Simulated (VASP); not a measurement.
# TiNi: cell size and functional, part 3 of 3

How much does the relaxed cell of TiNi depend on the functional? The starting structure is a computed structure from the Materials Project.

VASP 6.6.1.

Results so far: PBEsol 13.08 Å³ an atom; LDA 12.66 Å³ an atom; PBE 13.60 Å³ an atom; PBEsol + D3(BJ) 12.57 Å³ an atom; r2SCAN 13.34 Å³ an atom; r2SCAN + rVV10 13.25 Å³ an atom.

## 8. Relaxation with optB86b-vdW

Level of this step: optB86b-vdW, spin-polarised from a ferromagnetic start; plane waves and PAW (Ni, Ti_sv) (VASP).

optB86b-vdW pairs nonlocal correlation with a less repulsive exchange of B86b form.

INCAR

```
SYSTEM = TiNi
PREC = Accurate
ENCUT = 450
EDIFF = 1E-06
NELM = 100
ISMEAR = 1
SIGMA = 0.1
LREAL = .FALSE.
ALGO = Normal
GGA = MK
AGGAC = 0
LUSE_VDW = .TRUE.
PARAM1 = 0.1234
PARAM2 = 1
LASPH = .TRUE.
NBANDS = 18
ISPIN = 2
MAGMOM = 1 1
LMAXMIX = 4
LORBIT = 11
LWAVE = .FALSE.
LCHARG = .FALSE.
KPAR = 2
IBRION = 2
NSW = 50
ISIF = 3
EDIFFG = -0.01
```

POSCAR

```
TiNi
1.0
    2.9880661300      0.0000000000      0.0000000000
    0.0000000000      2.9880661300      0.0000000000
    0.0000000000      0.0000000000      2.9880661300
Ni Ti
1 1
Direct
    0.0000000000      0.0000000000      0.0000000000
    0.5000000000      0.5000000000      0.5000000000
```

KPOINTS

```
Automatic mesh
0
Gamma
10 10 10
0 0 0
```

Potentials, in the order of the species: Ni and Ti_sv (PBE family, release 64).

Started as:

```sh
> mpirun -np 2 vasp_std
```

Output:

```text
[banner, memory and clock lines left out]
running    2 mpi-ranks, on    1 nodes
[...]
[... a notice as in an earlier step ...]

 [... a notice as in an earlier step ...]

 LDA part: xc-table for (Slater+PW92), standard interpolation
 POSCAR, INCAR and KPOINTS ok, starting setup
[...]
entering main loop
       N       E                     dE             d eps       ncg     rms          rms(c)
DAV:   1     0.165003432450E+03    0.16500E+03   -0.10125E+04  4184   0.144E+03
DAV:   2     0.303056366885E+01   -0.16197E+03   -0.15757E+03  4086   0.338E+02
DAV:   3    -0.102452078021E+02   -0.13276E+02   -0.13088E+02  6322   0.929E+01
DAV:   4    -0.107175709146E+02   -0.47236E+00   -0.46834E+00  4828   0.150E+01
[...]
DAV:  15    -0.867787674540E+01    0.17656E-05   -0.97073E-07  2942   0.101E-02    0.182E-02
DAV:  16    -0.867787454311E+01    0.22023E-05   -0.44247E-06  3668   0.227E-02    0.653E-03
DAV:  17    -0.867787435594E+01    0.18716E-06   -0.92387E-07  2322   0.912E-03
[...]
DAV:   8    -0.867784610736E+01   -0.23705E-06   -0.17143E-06  4266   0.856E-03
   2 F= -.86778461E+01 E0= -.86776158E+01  d E =0.282486E-04  mag=     0.0000
 trial-energy change:    0.000028  1 .order    0.000028   -0.000630    0.000685
 step:   0.4790(harm=  0.4790)  dis= 0.00000  next Energy=    -8.678025 (dE=-0.151E-03)
[...]
N       E                     dE             d eps       ncg     rms          rms(c)
DAV:   1    -0.868309036988E+01   -0.52445E-02   -0.74373E-02  4576   0.384E+00    0.670E-01
DAV:   2    -0.869219304882E+01   -0.91027E-02   -0.98096E-02  4288   0.431E+00    0.128E+00
DAV:   3    -0.867837285982E+01    0.13820E-01   -0.66089E-02  5056   0.342E+00    0.220E-01
DAV:   4    -0.867799006696E+01    0.38279E-03   -0.13062E-03  5816   0.397E-01    0.775E-02
DAV:   5    -0.867799133193E+01   -0.12650E-05   -0.18629E-04  5632   0.797E-02    0.440E-02
DAV:   6    -0.867801935310E+01   -0.28021E-04   -0.51838E-05  5994   0.431E-02    0.199E-02
DAV:   7    -0.867802177420E+01   -0.24211E-05   -0.16570E-05  5732   0.339E-02    0.294E-03
DAV:   8    -0.867802186452E+01   -0.90316E-07   -0.86880E-07  2928   0.782E-03
   3 F= -.86780219E+01 E0= -.86777882E+01  d E =-.147509E-03  mag=    -0.0000
[...]
reached required accuracy - stopping structural energy minimisation
```

Elapsed: 1.8 min, on 2 MPI ranks of AMD EPYC 7R43, shared host; peak memory 0.55 GiB; 3.5 min of CPU time.

OUTCAR, selected parts (step 8):

```text
  Total        0.0017211      0.0017211      0.0017211     -0.0000000      0.0000000      0.0000000
  in kB        0.1036934      0.1036934      0.1036934     -0.0000000      0.0000000      0.0000000
  external PRESSURE =       0.1036934 kB  Pullay stress =       0.0000000 kB

 POSITION                                       TOTAL-FORCE (eV/Angst)
 -----------------------------------------------------------------------------------
      0.00000      0.00000      0.00000         0.000000      0.000000      0.000000
      1.49242      1.49242      1.49242        -0.000000      0.000000      0.000000
 -----------------------------------------------------------------------------------
    total drift:                                0.000000      0.000000     -0.000000

  FREE ENERGIE OF THE ION-ELECTRON SYSTEM (eV)
  ---------------------------------------------------
  free  energy   TOTEN  =        -8.6780218645 eV

  energy  without entropy=       -8.6773207302  energy(sigma->0) =       -8.67778815

 magnetization (x)
# of ion       s       p       d       tot
------------------------------------------
    1        0.000   0.000  -0.000  -0.000
    2       -0.000   0.000  -0.000  -0.000
--------------------------------------------------
tot         -0.000   0.000  -0.000  -0.000

[... 2 parts as in an earlier step ...]

[... 2 further parts left out ...]
[key lines of the parts left out:]
E-fermi :   9.5924
```

With optB86b-vdW the relaxed cell holds 13.296 Å³ an atom, -0.32 % against the starting cell, with a = 2.985 Å. That is +1.68 % from PBEsol.

## 9. Relaxation with RPBE

RPBE by itself binds more weakly than PBE and expands cells. This run starts from the cell of an earlier relaxation, which isn't shown; the restart sets up the plane waves anew.

Changes to INCAR since step 8:

```diff
@@ -9,8 +9,3 @@
 ALGO = Normal
-GGA = MK
-AGGAC = 0
-LUSE_VDW = .TRUE.
-PARAM1 = 0.1234
-PARAM2 = 1
-LASPH = .TRUE.
+GGA = RP
 NBANDS = 18
```

POSCAR

```
TiNi
1.0
    3.0343723679      0.0000000000      0.0000000000
    0.0000000000      3.0343723679      0.0000000000
    0.0000000000      0.0000000000      3.0343723679
Ni Ti
1 1
Direct
    0.0000000000      0.0000000000      0.0000000000
    0.5000000000      0.5000000000      0.5000000000
```

KPOINTS is that of step 8.

Started as:

```sh
> mpirun -np 2 vasp_std
```

Output:

```text
[... set-up lines as in an earlier step ...]
 entering main loop
       N       E                     dE             d eps       ncg     rms          rms(c)
DAV:   1     0.163441207729E+03    0.16344E+03   -0.10180E+04  4088   0.144E+03
DAV:   2    -0.932459305237E+00   -0.16437E+03   -0.16010E+03  4100   0.341E+02
DAV:   3    -0.145252043609E+02   -0.13593E+02   -0.13406E+02  6330   0.940E+01
DAV:   4    -0.150671543176E+02   -0.54195E+00   -0.53724E+00  4844   0.157E+01
[...]
DAV:  15    -0.130878136694E+02    0.11943E-05   -0.17727E-06  3448   0.138E-02    0.245E-02
DAV:  16    -0.130878095712E+02    0.40981E-05   -0.81405E-06  4422   0.303E-02    0.828E-03
DAV:  17    -0.130878093574E+02    0.21389E-06   -0.15767E-06  2322   0.120E-02
   1 F= -.13087809E+02 E0= -.13087757E+02  d E =-.130878E+02  mag=    -0.0004
[...]
reached required accuracy - stopping structural energy minimisation
```

Wall time 29 s (2 MPI ranks); peak memory 0.27 GiB; 56 s of CPU time.

Parts of OUTCAR (step 9):

```text
  Total        0.0058470      0.0058470      0.0058470      0.0000000      0.0000000     -0.0000000
  in kB        0.3353017      0.3353017      0.3353017      0.0000000      0.0000000     -0.0000000
  external PRESSURE =       0.3353017 kB  Pullay stress =       0.0000000 kB

 POSITION                                       TOTAL-FORCE (eV/Angst)
 -----------------------------------------------------------------------------------
      0.00000      0.00000      0.00000         0.000000      0.000000      0.000000
      1.51719      1.51719      1.51719         0.000000      0.000000      0.000000
 -----------------------------------------------------------------------------------
    total drift:                                0.000000      0.000000     -0.000000

  FREE ENERGIE OF THE ION-ELECTRON SYSTEM (eV)
  ---------------------------------------------------
  free  energy   TOTEN  =       -13.0878093574 eV

  energy  without entropy=      -13.0876535779  energy(sigma->0) =      -13.08775743

[... 3 parts as in an earlier step ...]

[... 2 further parts left out ...]
[key lines of the parts left out:]
E-fermi :   9.2157
```

With RPBE the relaxed cell holds 13.969 Å³ an atom, +4.72 % against the starting cell, with a = 3.034 Å. That is +6.83 % from PBEsol.

## 10. Comparison

| level | volume (Å³/atom) | against the starting cell (%) | a (Å) | pressure left (GPa) | core minutes |
| --- | --- | --- | --- | --- | --- |
| PBEsol | 13.077 | -1.97 | 2.9683 | -0.12 | 2.4 |
| LDA | 12.658 | -5.11 | 2.9363 | 0.04 | 4.13 |
| PBE | 13.604 | 1.98 | 3.0077 | -0.01 | 2.53 |
| PBEsol + D3(BJ) | 12.569 | -5.77 | 2.9294 | 0.12 | 4.2 |
| r2SCAN | 13.343 | 0.03 | 2.9883 | 0.02 | 10.9 |
| r2SCAN + rVV10 | 13.255 | -0.63 | 2.9817 | 0.04 | 12.9 |
| optB86b-vdW | 13.296 | -0.32 | 2.9848 | 0.01 | 3.5 |
| RPBE | 13.969 | 4.72 | 3.0344 | 0.03 | 3.53 |

Core minutes are wall time times ranks, summed over the relaxations behind a row (those for a bulk modulus apart), on shared hosts.

## 11. Results

```
volume, PBEsol          : 13.08 Å³/atom
volume, LDA             : 12.66 Å³/atom
volume, PBE             : 13.60 Å³/atom
volume, PBEsol + D3(BJ) : 12.57 Å³/atom
volume, r2SCAN          : 13.34 Å³/atom
volume, r2SCAN + rVV10  : 13.25 Å³/atom
volume, optB86b-vdW     : 13.30 Å³/atom
volume, RPBE            : 13.97 Å³/atom
```

In words: Across 8 levels the volume of TiNi spans 11.1 %, from 12.57 Å³ an atom (PBEsol + D3(BJ)) to 13.97 Å³ (RPBE). Adding D3(BJ) to PBEsol changes the volume by -3.9 %. Adding rVV10 to r2SCAN changes the volume by -0.7 %. LASPH is on in some of these runs and off in others, which adds a little to the differences. All runs keep the symmetry of the start, so they can't find a distortion of lower symmetry. Further runs on this material are not shown.

[Lines on the potential files, build, host, timing and source positions are cut from VASP's logs without a mark.]

[Logs are printed without paths, hosts, clocks, repeated set-up lines and the standing remarks that a program may print on its own settings, such as how far it seeks lower states.]

[Hosts, paths, dates, database ids (printed as entryN), source tags and the programs' standing remarks are cut or masked in the printed files.]
